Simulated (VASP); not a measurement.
# K3Sb (P6_3/mmc) in VASP: single point with PBE

Aim: the single point of K3Sb with PBE.

All numbers are computed with VASP 6.6.1; they aren't measurements. Logs are shortened: lines on timing, memory, paths and dates and some standing lists are left out, and cuts for length are marked.

**1. The cell of the first run**

Symmetry: P6_3/mmc, No. 194, hexagonal system. The conventional cell has a = 6.025 Å, b = 6.025 Å, c = 10.693 Å, α = 90.00°, β = 90.00°, γ = 120.00°. Within 4.6 Å of K (site symmetry -6m2) lie 3 Sb at 3.48 Å and 6 K at 3.91 Å. Within 4.7 Å of K (site symmetry 3m) lie 4 Sb at 3.56 to 3.91 Å and 7 K at 3.57 to 3.91 Å. Within 4.6 Å of Sb (site symmetry -6m2) lie 11 K at 3.48 to 3.91 Å.

**2. Single point, PBE**

File INCAR:

```
PREC = Accurate ; ENCUT = 520
EDIFF = 1E-6 ; ISMEAR = 0
SIGMA = 0.1 ; LREAL = F
LASPH = T ; NELM = 100
ALGO = Fast ; ISIF = 2
LWAVE = F ; LCHARG = F
GGA = PE ; NBANDS = 42
```

File KPOINTS:

```
regular mesh
0
Gamma
  6 6 2
```

File POSCAR:

```
K3Sb
1.0
    6.0249986759      0.0000000000      0.0000000000
   -3.0124993380      5.2178019111      0.0000000000
    0.0000000000      0.0000000000     10.6930000000
K Sb
6 2
Direct
    0.0000000000      0.0000000000      0.2500000000
    0.0000000000      0.0000000000      0.7500000000
    0.3333333333      0.6666666667      0.5830000000
    0.6666666667      0.3333333333      0.0830000000
    0.3333333333      0.6666666667      0.9170000000
    0.6666666667      0.3333333333      0.4170000000
    0.3333333333      0.6666666667      0.2500000000
    0.6666666667      0.3333333333      0.7500000000
```

Potentials or basis: VASP PAW PBE potentials, release 64 (K_sv, Sb).

Command:

```sh
$ cat potpaw_PBE.64/K_sv/POTCAR potpaw_PBE.64/Sb/POTCAR > POTCAR
$ mpirun -np 1 vasp_std > vasp.out
```

OUTCAR:

```text
PREC = Accurate
   ENCUT = 520
   EDIFF = 1E-6
   ISMEAR = 0
   LREAL = F
   LASPH = T
   NELM = 100
   ISIF = 2
   GGA = PE

 ion  position               nearest neighbor table
   1  0.000  0.000  0.250-   7 3.48   7 3.48   7 3.48
   2  0.000  0.000  0.750-   8 3.48   8 3.48   8 3.48
   3  0.333  0.667  0.583-   7 3.56   5 3.57
   4  0.667  0.333  0.083-   8 3.56   6 3.57
   5  0.333  0.667  0.917-   7 3.56   3 3.57
   6  0.667  0.333  0.417-   8 3.56   4 3.57
   7  0.333  0.667  0.250-   1 3.48   1 3.48   1 3.48   5 3.56   3 3.56
   8  0.667  0.333  0.750-   2 3.48   2 3.48   2 3.48   6 3.56   4 3.56

  LATTYP: Found a hexagonal cell.
 ALAT       =     6.0249986759
 C/A-ratio  =     1.7747721743

  Lattice vectors:

 A1 = (   6.0249986759,   0.0000000000,   0.0000000000)
 A2 = (  -3.0124993380,   5.2178019111,   0.0000000000)
 A3 = (   0.0000000000,   0.0000000000,  10.6930000000)

Analysis of symmetry for initial positions (statically):
=====================================================================
 Subroutine PRICEL returns:
 Original cell was already a primitive cell.

 Routine SETGRP: Setting up the symmetry group for a
 hexagonal supercell.

 Subroutine GETGRP returns: Found 24 space group operations
 (whereof 12 operations were pure point group operations)
 out of a pool of 24 trial point group operations.

The static configuration has the point symmetry D_3d.
 The point group associated with its full space group is D_6h.

Analysis of symmetry for dynamics (positions and initial velocities):
=====================================================================
 Subroutine PRICEL returns:
 Original cell was already a primitive cell.

 Routine SETGRP: Setting up the symmetry group for a
 hexagonal supercell.

 Subroutine GETGRP returns: Found 24 space group operations
 (whereof 12 operations were pure point group operations)
 out of a pool of 24 trial point group operations.

The dynamic configuration has the point symmetry D_3d.
 The point group associated with its full space group is D_6h.

 Subroutine INISYM returns: Found 24 space group operations
 (whereof 12 operations are pure point group operations),
 and found     1 'primitive' translations

----------------------------------------------------------------------------------------

                                     Primitive cell

  volume of cell :     336.1585

  direct lattice vectors                    reciprocal lattice vectors
     6.024998676  0.000000000  0.000000000     0.165975140  0.095825792  0.000000000
    -3.012499338  5.217801911  0.000000000     0.000000000  0.191651584  0.000000000
     0.000000000  0.000000000 10.693000000     0.000000000  0.000000000  0.093519125

  length of vectors
     6.024998676  6.024998676 10.693000000     0.191651584  0.191651584  0.093519125

  position of ions in fractional coordinates (direct lattice)
     0.000000000  0.000000000  0.250000000
     0.000000000  0.000000000  0.750000000
     0.333333333  0.666666667  0.583000000
     0.666666667  0.333333333  0.083000000
     0.333333333  0.666666667  0.917000000
     0.666666667  0.333333333  0.417000000
     0.333333333  0.666666667  0.250000000
     0.666666667  0.333333333  0.750000000

  ion indices of the primitive-cell ions
   primitive index   ion index
                 1           1
                 2           2
                 3           3
                 4           4
                 5           5
                 6           6
                 7           7
                 8           8

----------------------------------------------------------------------------------------

 KPOINTS: regular mesh

Automatic generation of k-mesh.
 Grid dimensions read from file:
 generate k-points for:    6    6    2

 Generating k-lattice:

  Cartesian coordinates                     Fractional coordinates (reciprocal lattice)
     0.027662523  0.015970965  0.000000000     0.166666667 -0.000000000  0.000000000
     0.000000000  0.031941931  0.000000000     0.000000000  0.166666667  0.000000000
     0.000000000  0.000000000  0.046759562     0.000000000  0.000000000  0.500000000

  Length of vectors
     0.031941931  0.031941931  0.046759562

  Shift w.r.t. Gamma in fractional coordinates (k-lattice)
     0.000000000  0.000000000  0.000000000

 Subroutine IBZKPT returns following result:
 ===========================================

 Found     14 irreducible k-points:

 Following reciprocal coordinates:
            Coordinates               Weight
  0.000000  0.000000  0.000000      1.000000
  0.166667  0.000000  0.000000      6.000000
  0.333333  0.000000  0.000000      6.000000
  0.500000  0.000000  0.000000      3.000000
  0.166667  0.166667  0.000000      6.000000
  0.333333  0.166667  0.000000     12.000000
  0.333333  0.333333  0.000000      2.000000
  0.000000  0.000000  0.500000      1.000000
  0.166667  0.000000  0.500000      6.000000
  0.333333  0.000000  0.500000      6.000000
  0.500000  0.000000  0.500000      3.000000
  0.166667  0.166667  0.500000      6.000000
  0.333333  0.166667  0.500000     12.000000
  0.333333  0.333333  0.500000      2.000000
   k-points           NKPTS =     14   k-points in BZ     NKDIM =     14   number of bands    NBANDS=     42
   number of dos      NEDOS =    301   number of ions     NIONS =      8
   total plane-waves  NPLWV = 184320
   dimension x,y,z NGX =    48 NGY =   48 NGZ =   80
   dimension x,y,z NGXF=    96 NGYF=   96 NGZF=  160
   ions per type =               6   2
   NGX,Y,Z   is equivalent  to a cutoff of  13.24, 13.24, 12.44 a.u.
   NGXF,Y,Z  is equivalent  to a cutoff of  26.49, 26.49, 24.88 a.u.
 SYSTEM =  unknown system
   PREC   = accura    normal or accurate (medium, high low for compatibility)
   ISTART =      0    job   : 0-new  1-cont  2-samecut
   ICHARG =      2    charge: 1-file 2-atom 10-const
   ISPIN  =      1    spin polarized calculation?
   LNONCOLLINEAR =      F non collinear calculations
   LSORBIT =      F    spin-orbit coupling
   LASPH  =      T    aspherical Exc in radial PAW
   ENCUT  =  520.0 eV  38.22 Ry    6.18 a.u.  11.20 11.20 19.88*2*pi/ulx,y,z
   NELM   =    100;   NELMIN=  2; NELMDL= -5     # of ELM steps
   EDIFF  = 0.1E-05   stopping-criterion for ELM
   LREAL  =      F    real-space projection
   EDIFFG = 0.1E-04   stopping-criterion for IOM
   NSW    =      0    number of steps for IOM
   IBRION =     -1    ionic relax: 0-MD 1-quasi-New 2-CG
   NFREE  =      0    steps in history (QN), initial steepest desc. (CG)
   ISIF   =      2    stress and relaxation
   ISYM   =      2    0-nonsym 1-usesym 2-fastsym
   POTIM  = 0.5000    time-step for ionic-motion
   TEBEG  =    0.0;   TEEND  =   0.0 temperature during run
   PSTRESS=    0.0 pullay stress
   NELECT =      64.0000    total number of electrons
   NUPDOWN=      -1.0000    fix difference up-down
   EMIN   =  10.00;   EMAX   =-10.00  energy-range for DOS
   EFERMI =   0.00;   METHOD = LEGACY
   ISMEAR =     0;   SIGMA  =   0.10  broadening in eV -4-tet -1-fermi 0-gaus
   EFERMI_NEDOS =   21; number of points for ismear=-14 and -15
   IALGO  =     68    algorithm
   IMIX   =      4    mixing-type and parameters
     AMIX     =   0.40;   BMIX     =  1.00
     AMIX_MAG =   1.60;   BMIX_MAG =  1.00
  volume/ion in A,a.u.               =      42.02       283.56
  Fermi-wavevector in a.u.,A,eV,Ry     =   0.941789  1.779722 12.067903  0.886966
  Thomas-Fermi vector in A             =   2.069334
   LORBIT       =      0    0 simple, 1 ext, 2 COOP (PROOUT), +10 PAW based schemes
   GGA     = PE    functional components
   LHFCALC =     F    Hartree Fock is set to
   AEXX    =    0.0000 exact exchange contribution
   IVDW    =     0    specifies the selected vdW correction
   LEPSILON=     F    determine dielectric tensor
   LRPA    =     F    only Hartree local field effects (RPA)
 non-spin polarized calculation
 RMM-DIIS sequential band-by-band and
 Gauss-broadening in eV      SIGMA  =   0.10
  energy-cutoff  :      520.00
  volume of cell :      336.16
 maximum number of plane-waves:      9088
 NGX is ok and might be reduce to    48
   NGX = 23   NGY = 23   NGZ = 39

 number of electron      64.0000007 magnetization

 Free energy of the ion-electron system (eV)
  ---------------------------------------------------
  ext. energy  EPLUGINS =         0.00000000
  ---------------------------------------------------
  free energy    TOTEN  =       -17.84845752 eV

  energy without entropy =      -17.84842536  energy(sigma->0) =      -17.84844144

 E-fermi :   1.1502     XC(G=0):  -7.2203

 val. band max:        0.8814193116   @ k =   0.5000   0.0000   0.0000
 cond. band min:       1.3512743098   @ k =   0.0000   0.0000   0.0000
 fundamental gap:      0.4698549982
 Fermi energy:         1.1501505242

 k-point     1 :       0.0000    0.0000    0.0000
  band No.  band energies     occupation
      1     -29.9390      2.00000
      2     -29.9181      2.00000
      3     -29.9175      2.00000
      4     -29.8966      2.00000
      5     -29.6235      2.00000
      6     -29.6234      2.00000
[... 34 lines left out ...]
     41       4.8099      0.00000
     42       4.8362      0.00000

 k-point     2 :       0.1667    0.0000    0.0000
  band No.  band energies     occupation
      1     -29.9376      2.00000
      2     -29.9186      2.00000
      3     -29.9168      2.00000
      4     -29.8979      2.00000
      5     -29.6237      2.00000
      6     -29.6236      2.00000
[... 34 lines left out ...]
     41       4.8430      0.00000
     42       4.9333      0.00000

 k-point     3 :       0.3333    0.0000    0.0000
  band No.  band energies     occupation
      1     -29.9339      2.00000
      2     -29.9215      2.00000
      3     -29.9135      2.00000
      4     -29.9011      2.00000
      5     -29.6240      2.00000
      6     -29.6239      2.00000
[... 34 lines left out ...]
     41       5.1587      0.00000
     42       5.2914      0.00000

 k-point     4 :       0.5000    0.0000    0.0000
  band No.  band energies     occupation
      1     -29.9311      2.00000
      2     -29.9240      2.00000
      3     -29.9109      2.00000
      4     -29.9037      2.00000
      5     -29.6242      2.00000
      6     -29.6240      2.00000
[... 394 lines left out ...]
     41       4.7197      0.00000
     42       4.7287      0.00000

 k-point    13 :       0.3333    0.1667    0.5000
  band No.  band energies     occupation
      1     -29.9282      2.00000
      2     -29.9282      2.00000
      3     -29.9067      2.00000
      4     -29.9067      2.00000
      5     -29.6241      2.00000
      6     -29.6241      2.00000
[... 34 lines left out ...]
     41       5.1464      0.00000
     42       5.1585      0.00000

 k-point    14 :       0.3333    0.3333    0.5000
  band No.  band energies     occupation
      1     -29.9274      2.00000
      2     -29.9274      2.00000
      3     -29.9073      2.00000
      4     -29.9073      2.00000
      5     -29.6242      2.00000
      6     -29.6242      2.00000
[... 34 lines left out ...]
     41       5.3312      0.00000
     42       5.3515      0.00000

------------------------ aborting loop because EDIFF is reached ----------------------------------------

  FORCE on cell =-STRESS in cart. coord.  units (eV):
  Direction    XX          YY          ZZ          XY          YZ          ZX
  --------------------------------------------------------------------------------------
  -------------------------------------------------------------------------------------
  Total        1.3839930      1.3839930      1.3110681     -0.0000000     -0.0000000      0.0000000
  in kB        6.5962996      6.5962996      6.2487294     -0.0000000     -0.0000000      0.0000000
  external PRESSURE =       6.4804429 kB  Pullay stress =       0.0000000 kB

 VOLUME and BASIS-vectors are now :
 -----------------------------------------------------------------------------
  energy-cutoff  :      520.00
  volume of cell :      336.16
      direct lattice vectors                 reciprocal lattice vectors
     6.024998676  0.000000000  0.000000000     0.165975140  0.095825792  0.000000000
    -3.012499338  5.217801911  0.000000000     0.000000000  0.191651584  0.000000000
     0.000000000  0.000000000 10.693000000     0.000000000  0.000000000  0.093519125

 POSITION                                       TOTAL-FORCE (eV/Angst)
 -----------------------------------------------------------------------------------
      0.00000      0.00000      2.67325         0.000000      0.000000     -0.000000
      0.00000      0.00000      8.01975         0.000000      0.000000     -0.000000
     -0.00000      3.47853      6.23402        -0.000000     -0.000000     -0.032313
      3.01250      1.73927      0.88752         0.000000      0.000000     -0.032313
     -0.00000      3.47853      9.80548        -0.000000     -0.000000      0.032313
      3.01250      1.73927      4.45898        -0.000000      0.000000      0.032313
     -0.00000      3.47853      2.67325         0.000000      0.000000     -0.000000
      3.01250      1.73927      8.01975         0.000000      0.000000     -0.000000
 -----------------------------------------------------------------------------------
    total drift:                               -0.000000      0.000000     -0.000000

  FREE ENERGIE OF THE ION-ELECTRON SYSTEM (eV)
  ---------------------------------------------------
  free  energy   TOTEN  =       -17.8484575238 eV

  energy  without entropy=      -17.8484253567  energy(sigma->0) =      -17.84844144
```

It took 10 min on 1 thread of AMD EPYC 7R13 (Zen 3), shared host; peak memory 0.47 GiB.

Results:

```yaml
Free_energy: -17.8485 eV
Pressure: 0.6 GPa
Largest_force: 0.032 eV/Å
Band_gap_on_the_k_mesh: 0.47 eV (least direct gap 0.50 eV)
```

Forces on the atoms (eV/Å):
```
K    0.000  0.000  0.000
K    0.000  0.000  0.000
K    0.000  0.000 -0.032
K    0.000  0.000 -0.032
K    0.000  0.000  0.032
K    0.000  0.000  0.032
Sb   0.000  0.000  0.000
Sb   0.000  0.000  0.000
```

Caveat: semilocal functionals underestimate gaps, and a narrow one can read as zero; spin-orbit coupling is left out, which moves the levels of the heavy elements.
